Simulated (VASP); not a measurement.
## WC (Qusongite): phonons from a supercell

How does the lattice of WC (Qusongite) vibrate? The start is a cell from a database of measured crystal structures.

Calculated with VASP 6.6.1; PBEsol; plane waves and PAW (W, C).

### 1. The structure

The structure is hexagonal, space group P-6m2 (No. 187). The conventional cell has a = 2.907 Å, b = 2.907 Å, c = 2.837 Å, α = 90.00°, β = 90.00°, γ = 120.00°. Nearest to W lie 6 C at 2.20 Å. Nearest to C lie 6 W at 2.20 Å. Farther neighbours are not listed.

As a file:

```xyz
2
Lattice="2.9065 0.0000 0.0000 -1.4532 2.5171 0.0000 0.0000 0.0000 2.8366" Properties=species:S:1:pos:R:3 pbc="T T T"
W     0.0000    0.0000    0.0000
C     1.4533    0.8390    1.4183
```

### 2. Relax the host

First cell and atoms are relaxed at a raised cutoff, so that later runs start from this functional's own cell.

File INCAR:

```
SYSTEM = WC
PREC = Accurate
ENCUT = 520
EDIFF = 1E-06
NELM = 120
ISMEAR = 0
SIGMA = 0.05
LREAL = .FALSE.
ALGO = Normal
GGA = PS
NBANDS = 11
LASPH = .TRUE.
LORBIT = 11
LWAVE = .FALSE.
LCHARG = .FALSE.
KPAR = 4
IBRION = 2
NSW = 40
ISIF = 3
EDIFFG = -0.02
POTIM = 0.4
```

File POSCAR:

```
WC
1.0
    2.9065000000      0.0000000000      0.0000000000
   -1.4532500000      2.5171028361      0.0000000000
    0.0000000000      0.0000000000      2.8366000000
W C
1 1
Direct
    0.0000000000      0.0000000000      0.0000000000
    0.6666666667      0.3333333333      0.5000000000
```

File KPOINTS:

```
Automatic mesh
0
Gamma
7 7 7
0 0 0
```

The projector-augmented-wave data sets are W and C (PBE family, release 64).

The run is started by

```bash
mpirun -np 4 vasp_std
```

The runs that follow: tight relaxation; force constants in the supercell.

Q: Predict the highest frequency.

The spectrum reaches 791 cm⁻¹, and its lowest point lies at 0 cm⁻¹. No mode is imaginary, so the structure is a local minimum as far as this supercell can tell. Frequencies between the wave vectors that fit the supercell are interpolated.

```
highest frequency : 791 cm⁻¹
lowest frequency  : -4.3e-6 cm⁻¹
zero point energy : 80.2 meV/atom
heat capacity 300 : 17.3 J/K/mol of atoms
```

What the underlying runs cost (VASP, PBEsol, WC), all on 4 MPI ranks of AMD EPYC 9R45 (Zen 5), shared host:

| run | atoms | k-mesh | cutoff | wall time |
| --- | --- | --- | --- | --- |
| cell relaxation | 2 | 7×7×7 | 520 eV | 4 s |
| cell relaxation | 2 | 13×13×12 | 480 eV | 17 s |
| finite displacements | 54 | 4×4×4 | 480 eV | 57 min |

[Lines on the potential files, build, host, timing and source positions are cut from VASP's logs without a mark.]

[Logs are printed without paths, hosts, clocks, repeated set-up lines and the standing remarks that a program may print on its own settings, such as how far it seeks lower states.]

[Hosts, paths, dates, database ids (printed as entryN), source tags and the programs' standing remarks are cut or masked in the printed files.]

[Runs that stopped without an error message from VASP are left out.]
